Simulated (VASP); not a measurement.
# How U changes SiNi3

Wanted: how far the results for SiNi3 hang on the Hubbard correction. The start is a cell from a database of measured crystal structures.

Method: PBE, spin-polarised from a ferromagnetic start; plane waves and PAW (Ni, Si), in the first sound run; inputs show where later runs differ, in VASP 6.6.1.

Most raw output is cut from this account.

The database entry behind the starting cell differs from later determinations by our own check (an axis about 0.9 % long against later determinations), so it need not match the best structure at ambient conditions.

## (1) Starting point

It takes space group Pm-3m (No. 221, cubic). Conventional cell: a = 3.542 Å, b = 3.542 Å, c = 3.542 Å, α = 90.00°, β = 90.00°, γ = 90.00°. Ni has 8 Ni at 2.50 Å and 4 Si at 2.50 Å nearest. Nearest to Si lie 12 Ni at 2.50 Å. Farther neighbours are not listed.

Structure file:

```cif
data_structure
_symmetry_space_group_name_H-M 'P 1'
_symmetry_Int_Tables_number 1
_cell_length_a 3.5420
_cell_length_b 3.5420
_cell_length_c 3.5420
_cell_angle_alpha 90.000
_cell_angle_beta 90.000
_cell_angle_gamma 90.000
_cell_volume 44.44
loop_
_atom_site_label
_atom_site_type_symbol
_atom_site_fract_x
_atom_site_fract_y
_atom_site_fract_z
_atom_site_occupancy
Ni1 Ni 0.50000 0.50000 0.00000 1
Ni2 Ni 0.50000 0.00000 0.50000 1
Ni3 Ni 0.00000 0.50000 0.50000 1
Si4 Si 0.00000 0.00000 0.00000 1
```

## (2) Series over U, start order fm, U 0

U penalises partly filled orbitals; repeating the run over U shows how far moments and gap depend on it.

The input, INCAR:

```
SYSTEM = SiNi3
PREC = Accurate
ENCUT = 350
EDIFF = 1E-06
NELM = 150
ISMEAR = 1
SIGMA = 0.1
LREAL = .FALSE.
ALGO = Normal
GGA = PE
NBANDS = 28
ISPIN = 2
MAGMOM = 1 1 1 0
LASPH = .TRUE.
LMAXMIX = 4
LORBIT = 11
LWAVE = .FALSE.
LCHARG = .FALSE.
AMIX = 0.2
BMIX = 1E-04
AMIX_MAG = 0.8
BMIX_MAG = 1E-04
NEDOS = 1200
```

The input, POSCAR:

```
SiNi3
1.0
    3.5420000000      0.0000000000      0.0000000000
    0.0000000000      3.5420000000      0.0000000000
    0.0000000000      0.0000000000      3.5420000000
Ni Si
3 1
Direct
    0.5000000000      0.5000000000      0.0000000000
    0.5000000000      0.0000000000      0.5000000000
    0.0000000000      0.5000000000      0.5000000000
    0.0000000000      0.0000000000      0.0000000000
```

The input, KPOINTS:

```
Automatic mesh
0
Gamma
5 5 5
0 0 0
```

The projector-augmented-wave data sets are Ni and Si (PBE family, release 64).

On the command line:

```console
> mpirun -np 1 vasp_std
```

Elapsed: 19 s, on 1 MPI rank of Intel Xeon 6975P-C (Granite Rapids), shared host; peak memory 0.14 GiB.

The k-mesh is coarse for a metal.

This step gave:

| Property | Result |
| --- | --- |
| electronic cycles | 19 |
| electrons | 34 |
| free energy (TOTEN) | -23.67 eV |
| energy at zero smearing | -23.67 eV |
| Fermi energy | 10.16 eV |
| moment of the cell, from the last line of the log | 0 μB |
| metallic | yes |

Spin moment in the PAW sphere by atom:

| atom | spin moment in the PAW sphere (μB) |
| --- | --- |
| Ni1 | -0.0010 |
| Ni2 | -0.0010 |
| Ni3 | -0.0010 |
| Si4 | 0.0000 |

Energy at zero smearing: -23.67026 eV.

The run ends at a pressure of -6.43 GPa.

## (3) Series over U, start order AFM, U 0

This step: PBE, spin-polarised from a ferrimagnetic start; plane waves and PAW (Ni, Si) (VASP 6.6.1).

Changes to INCAR since step 2:

```diff
@@ -12,3 +12,3 @@
 ISPIN = 2
-MAGMOM = 1 1 1 0
+MAGMOM = 1 -1 1 0
 LASPH = .TRUE.
```

POSCAR is that of step 2.

KPOINTS is that of step 2.

On the command line:

```console
> mpirun -np 1 vasp_std
```

Wall time 21 s (1 MPI rank); peak memory 0.15 GiB.

Numbers from this step:

| Item | Value |
| --- | --- |
| electronic cycles | 15 |
| DOS at the Fermi level | 3.139 states/eV/cell |

The density of states has structure finer than the step of the table below, so its rows give means over 1 eV, whole bins alone (the curve runs from -12.0 to 7.93 eV). Peaks (eV: height): total -2.8: 12.7, -2.3: 11.6, -1.2: 17.0, -0.7: 14.8; Ni s -6.6: 0.856, -6.3: 0.706, -5.6: 0.756, 5.6: 1.35; Ni p 3.4: 1.44, 5.6: 0.951, 6.1: 1.01, 6.6: 1.07; Ni d -2.8: 10.8, -2.3: 9.83, -1.2: 15.9, -0.7: 12.8; Si s -9.6: 0.806, -9.3: 0.879, -8.5: 0.984, 5.6: 0.534.

Means over bins of 0.082 eV. Table of density of states by energy, zero at the Fermi level; means over each step; values in states/eV/cell:

| energy (eV) | total | Ni s | Ni p | Ni d | Si s | Si p |
| --- | --- | --- | --- | --- | --- | --- |
| -11 | 0.330 | 0.0955 | 0.0112 | 0.00458 | 0.0766 | 0.00195 |
| -10 | 0.652 | 0.129 | 0.0579 | 0.0159 | 0.175 | 0.00583 |
| -9 | 0.817 | 0.0920 | 0.0900 | 0.0512 | 0.244 | 0.00807 |
| -8 | 0.393 | 0.0161 | 0.0330 | 0.0618 | 0.127 | 0.00230 |
| -7 | 0.463 | 0.144 | 0.0409 | 0.0446 | 0.0134 | 0.0455 |
| -6 | 1.24 | 0.299 | 0.120 | 0.222 | 0.0307 | 0.135 |
| -5 | 1.38 | 0.213 | 0.120 | 0.488 | 0.0292 | 0.124 |
| -4 | 3.56 | 0.158 | 0.262 | 2.04 | 0.0107 | 0.290 |
| -3 | 5.64 | 0.158 | 0.277 | 4.44 | 0.00121 | 0.0860 |
| -2 | 6.98 | 0.0420 | 0.324 | 5.99 | 0.00563 | 0.0709 |
| -1 | 10.6 | 0.0813 | 0.230 | 9.68 | 0.0293 | 0.0339 |
| 0 | 3.04 | 0.0222 | 0.0957 | 2.74 | 0.0156 | 0.0303 |
| 1 | 2.39 | 0.0776 | 0.226 | 1.52 | 0.0216 | 0.195 |
| 2 | 0.555 | 0.0119 | 0.0708 | 0.262 | 0.0360 | 0.0553 |
| 3 | 1.76 | 0.0936 | 0.276 | 0.624 | 0.0871 | 0.226 |
| 4 | 0.348 | 0.0924 | 0.0154 | 0.131 | 0.00128 | 0.0128 |
| 5 | 1.25 | 0.237 | 0.159 | 0.349 | 0.0659 | 0.0750 |
| 6 | 2.05 | 0.283 | 0.379 | 0.462 | 0.139 | 0.0701 |
| 7 | 0.683 | 0.0400 | 0.208 | 0.137 | 5.9e-6 | 0.0328 |

Energy at zero smearing: -23.67026 eV.

## (4) Series over U, start order fm, U 2

This step: PBE, DFT+U (Ni d 2 eV), spin-polarised from a ferromagnetic start; plane waves and PAW (Ni, Si) (VASP 6.6.1).

Changes to INCAR since step 3:

```diff
@@ -12,3 +12,9 @@
 ISPIN = 2
-MAGMOM = 1 -1 1 0
+MAGMOM = 1 1 1 0
+LDAU = .TRUE.
+LDAUTYPE = 2
+LDAUL = 2 -1
+LDAUU = 2 0
+LDAUJ = 0 0
+LDAUPRINT = 1
 LASPH = .TRUE.
```

POSCAR is that of step 3.

KPOINTS is that of step 3.

On the command line:

```console
> mpirun -np 1 vasp_std
```

Run time: 16 s. Hardware: 1 MPI rank; peak memory 0.15 GiB.

The magnetic state follows from one typed start and may not be the lowest. A U on the itinerant d states of such a compound is hard to justify; it moves the bands at the Fermi level.

Spin moment in the PAW sphere by atom:

| atom | spin moment in the PAW sphere (μB) |
| --- | --- |
| Ni1 | 0.113 |
| Ni2 | 0.113 |
| Ni3 | 0.113 |
| Si4 | -0.006 |

Energy at zero smearing: -19.77561 eV.

## (5) Series over U, start order AFM, U 2

This step: PBE, DFT+U (Ni d 2 eV), spin-polarised from a ferrimagnetic start; plane waves and PAW (Ni, Si) (VASP 6.6.1).

Changes to INCAR since step 4:

```diff
@@ -12,3 +12,3 @@
 ISPIN = 2
-MAGMOM = 1 1 1 0
+MAGMOM = 1 -1 1 0
 LDAU = .TRUE.
```

POSCAR is that of step 4.

KPOINTS is that of step 4.

On the command line:

```console
> mpirun -np 1 vasp_std
```

It took 23 s on 1 MPI rank; peak memory 0.15 GiB.

Energy at zero smearing: -19.77561 eV.

The run ends at a pressure of -10.61 GPa.

## (6) Series over U, start order fm, U 5

This step: PBE, DFT+U (Ni d 5 eV), spin-polarised from a ferromagnetic start; plane waves and PAW (Ni, Si) (VASP 6.6.1).

Changes to INCAR since step 5:

```diff
@@ -12,3 +12,3 @@
 ISPIN = 2
-MAGMOM = 1 -1 1 0
+MAGMOM = 1 1 1 0
 LDAU = .TRUE.
@@ -16,3 +16,3 @@
 LDAUL = 2 -1
-LDAUU = 2 0
+LDAUU = 5 0
 LDAUJ = 0 0
```

POSCAR is that of step 5.

KPOINTS is that of step 5.

On the command line:

```console
> mpirun -np 1 vasp_std
```

Run time: 18 s. Hardware: 1 MPI rank; peak memory 0.14 GiB.

Spin moment in the PAW sphere by atom:

| atom | spin moment in the PAW sphere (μB) |
| --- | --- |
| Ni1 | 0.398 |
| Ni2 | 0.398 |
| Ni3 | 0.398 |
| Si4 | -0.014 |

Energy at zero smearing: -14.34616 eV.

The run ends at a pressure of -14.84 GPa.

## (7) Series over U, start order AFM, U 5

This step: PBE, DFT+U (Ni d 5 eV), spin-polarised from a ferrimagnetic start; plane waves and PAW (Ni, Si) (VASP 6.6.1).

Changes to INCAR since step 6:

```diff
@@ -12,3 +12,3 @@
 ISPIN = 2
-MAGMOM = 1 1 1 0
+MAGMOM = 1 -1 1 0
 LDAU = .TRUE.
```

POSCAR is that of step 6.

KPOINTS is that of step 6.

On the command line:

```console
> mpirun -np 1 vasp_std
```

Run time: 34 s. Hardware: 1 MPI rank; peak memory 0.15 GiB.

Energy at zero smearing: -14.32425 eV.

The run ends at a pressure of -16.51 GPa.

## (8) Series over U, start order fm, U 6

This step: PBE, DFT+U (Ni d 6 eV), spin-polarised from a ferromagnetic start; plane waves and PAW (Ni, Si) (VASP 6.6.1).

Changes to INCAR since step 7:

```diff
@@ -12,8 +12,8 @@
 ISPIN = 2
-MAGMOM = 1 -1 1 0
+MAGMOM = 1 1 1 0
 LDAU = .TRUE.
-LDAUTYPE = 2
+LDAUTYPE = 1
 LDAUL = 2 -1
-LDAUU = 5 0
-LDAUJ = 0 0
+LDAUU = 6 0
+LDAUJ = 0.5 0
 LDAUPRINT = 1
```

POSCAR is that of step 7.

KPOINTS is that of step 7.

On the command line:

```console
> mpirun -np 1 vasp_std
```

Wall time 18 s (1 MPI rank); peak memory 0.15 GiB.

Spin moment in the PAW sphere by atom:

| atom | spin moment in the PAW sphere (μB) |
| --- | --- |
| Ni1 | 0.491 |
| Ni2 | 0.491 |
| Ni3 | 0.491 |
| Si4 | -0.004 |

Energy at zero smearing: -13.54910 eV.

The run ends at a pressure of -14.58 GPa.

## (9) Series over U, start order AFM, U 6

This step: PBE, DFT+U (Ni d 6 eV), spin-polarised from a ferrimagnetic start; plane waves and PAW (Ni, Si) (VASP 6.6.1).

Changes to INCAR since step 8:

```diff
@@ -12,3 +12,3 @@
 ISPIN = 2
-MAGMOM = 1 1 1 0
+MAGMOM = 1 -1 1 0
 LDAU = .TRUE.
```

POSCAR is that of step 8.

KPOINTS is that of step 8.

On the command line:

```console
> mpirun -np 1 vasp_std
```

Run time: 42 s. Hardware: 1 MPI rank; peak memory 0.15 GiB.

Energy at zero smearing: -13.49273 eV.

The run ends at a pressure of -17.73 GPa.

## (10) Series over U, start order fm, U 8

This step: PBE, DFT+U (Ni d 8 eV), spin-polarised from a ferromagnetic start; plane waves and PAW (Ni, Si) (VASP 6.6.1).

Changes to INCAR since step 9:

```diff
@@ -12,8 +12,8 @@
 ISPIN = 2
-MAGMOM = 1 -1 1 0
+MAGMOM = 1 1 1 0
 LDAU = .TRUE.
-LDAUTYPE = 1
+LDAUTYPE = 2
 LDAUL = 2 -1
-LDAUU = 6 0
-LDAUJ = 0.5 0
+LDAUU = 8 0
+LDAUJ = 0 0
 LDAUPRINT = 1
```

POSCAR is that of step 9.

KPOINTS is that of step 9.

On the command line:

```console
> mpirun -np 1 vasp_std
```

The job ended after 21 s (1 MPI rank; peak memory 0.14 GiB).

A U on the itinerant d states of such a compound is hard to justify; it moves the bands at the Fermi level and favours large moments.

Energy at zero smearing: -9.60879 eV.

## (11) Series over U, start order AFM, U 8

This step: PBE, DFT+U (Ni d 8 eV), spin-polarised from a ferrimagnetic start; plane waves and PAW (Ni, Si) (VASP 6.6.1).

Changes to INCAR since step 10:

```diff
@@ -12,3 +12,3 @@
 ISPIN = 2
-MAGMOM = 1 1 1 0
+MAGMOM = 1 -1 1 0
 LDAU = .TRUE.
```

POSCAR is that of step 10.

KPOINTS is that of step 10.

On the command line:

```console
> mpirun -np 1 vasp_std
```

Wall time 41 s (1 MPI rank); peak memory 0.15 GiB.

Spin moment in the PAW sphere by atom:

| atom | spin moment in the PAW sphere (μB) |
| --- | --- |
| Ni1 | 0.116 |
| Ni2 | -0.064 |
| Ni3 | 0.116 |
| Si4 | -0.010 |

Energy at zero smearing: -9.49504 eV.

The run ends at a pressure of -25.45 GPa.

## (12) Summary

This step: DFT+U series, PBE; plane waves and PAW (VASP 6.6.1).

This step runs nothing: it gathers the runs above.

Energies at different U are not comparable. U series, by row:

| U (eV) | J (eV) | LDAUTYPE | start | energy (eV/atom) | mean moment (μB) | gap on the mesh (eV) | pressure (GPa) |
| --- | --- | --- | --- | --- | --- | --- | --- |
| 0 | 0 | - | fm | -5.918 | 0.001 | 0 | -6.429 |
| 0 | 0 | - | afm | -5.918 | 0.001667 | 0 | -6.501 |
| 2 | 0 | 2 | fm | -4.944 | 0.113 | 0 | -10.58 |
| 2 | 0 | 2 | afm | -4.944 | 0.113 | 0 | -10.61 |
| 5 | 0 | 2 | fm | -3.587 | 0.398 | 0 | -14.84 |
| 5 | 0 | 2 | afm | -3.581 | 0.1743 | 0 | -16.51 |
| 6 | 0.5 | 1 | fm | -3.387 | 0.491 | 0 | -14.58 |
| 6 | 0.5 | 1 | afm | -3.373 | 0.198 | 0 | -17.73 |
| 8 | 0 | 2 | fm | -2.402 | 0.511 | 0 | -19.33 |
| 8 | 0 | 2 | afm | -2.374 | 0.09867 | 0 | -25.45 |

## (13) What came out

| Quantity | Value |
| --- | --- |
| U = 0 eV, J = 0 eV, fm start | mean size of the moments 0.00 μB |
| U = 0 eV, J = 0 eV, afm start | mean size of the moments 0.00 μB |
| U = 2 eV, J = 0 eV, fm start | mean size of the moments 0.11 μB |
| U = 2 eV, J = 0 eV, afm start | mean size of the moments 0.11 μB |
| U = 5 eV, J = 0 eV, fm start | mean size of the moments 0.40 μB |
| U = 5 eV, J = 0 eV, afm start | mean size of the moments 0.17 μB |
| U = 6 eV, J = 0.5 eV, fm start | mean size of the moments 0.49 μB |
| U = 6 eV, J = 0.5 eV, afm start | mean size of the moments 0.20 μB |
| U = 8 eV, J = 0 eV, fm start | mean size of the moments 0.51 μB |
| U = 8 eV, J = 0 eV, afm start | mean size of the moments 0.10 μB |

What this shows: For the ferromagnetic start without J, from U = 0 to 8 eV the mean moment goes from 0.00 to 0.51 μB, the cell stays metallic, and the pressure goes from -6.4 to -19.3 GPa. A jump between neighbouring rows can also mean that the runs ended in different spin or orbital states. U acts inside the PAW spheres, so the same number means something else in a code with other projectors.

[Lines on the potential files, build, host, timing and source positions are cut from VASP's logs without a mark.]

[Logs are printed without paths, hosts, clocks, repeated set-up lines and the standing remarks that a program may print on its own settings, such as how far it seeks lower states.]

[Hosts, paths, dates, database ids (printed as entryN), source tags and the programs' standing remarks are cut or masked in the printed files.]

[Runs that stopped without an error message from VASP are left out.]

[In band tables of VASP the shares of atoms and orbitals are scaled to a sum of 1 inside the atoms' spheres.]
